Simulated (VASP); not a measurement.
Wanted: the native input for a VASP 6.6.1 run.

```
Task                   : single point
Functional             : PBEsol
Potentials or basis    : VASP PAW PBE potentials, release 64 (Na_pv, Hg)
Cutoff                 : 500 eV
k mesh                 : 3 × 3 × 3
Occupations            : fermi-dirac, width 0.15 eV
Spin                   : no spin polarisation
Dipole correction      : no
Further INCAR settings : ALGO = Normal; EDIFF = 1e-06; NBANDS = 30
```

The structure of NaHg3 lies in POSCAR:

```
NaHg3
1.0
    0.0000000000      3.6610784400      3.6610784400
    3.6610784400      0.0000000000      3.6610784400
    3.6610784400      3.6610784400      0.0000000000
Na Hg
1 3
Direct
    0.0000000000      0.0000000000      0.0000000000
    0.2500000000      0.2500000000      0.2500000000
    0.7500000000      0.7500000000      0.7500000000
    0.5000000000      0.5000000000      0.5000000000
```

One way to write it, as run:

INCAR

```
PREC = Accurate
ENCUT = 500
EDIFF = 1E-6
ISMEAR = -1
SIGMA = 0.15
LREAL = F
LASPH = T
NELM = 120
ALGO = Normal
ISIF = 2
LWAVE = F
LCHARG = F
GGA = PS
NBANDS = 30
GGA_COMPAT = F
```

KPOINTS

```
Automatic mesh
0
Gamma
  3 3 3
```

Potentials or basis: VASP PAW PBE potentials, release 64 (Na_pv, Hg).

Launch:

```sh
$ cat potpaw_PBE.64/Na_pv/POTCAR potpaw_PBE.64/Hg/POTCAR > POTCAR
$ mpirun -np 1 vasp_std > vasp.out
```

It gave:

- Pressure: -0.8 GPa
- Band gap on the k mesh: zero (an odd number of electrons rules out a gap without spin polarisation)

Caveat: the k points lie up to 0.50 Å⁻¹ apart, too coarse for converged energies and pressures of a metal; the PAW data sets were made with another functional, which shifts forces and pressure a little; spin-orbit coupling is left out, which moves the levels of the heavy elements.

It took 29 s on 1 thread of AMD EPYC 7R43 64-Core Processor (Zen 3) (shared host), peak memory 0.19 GiB.
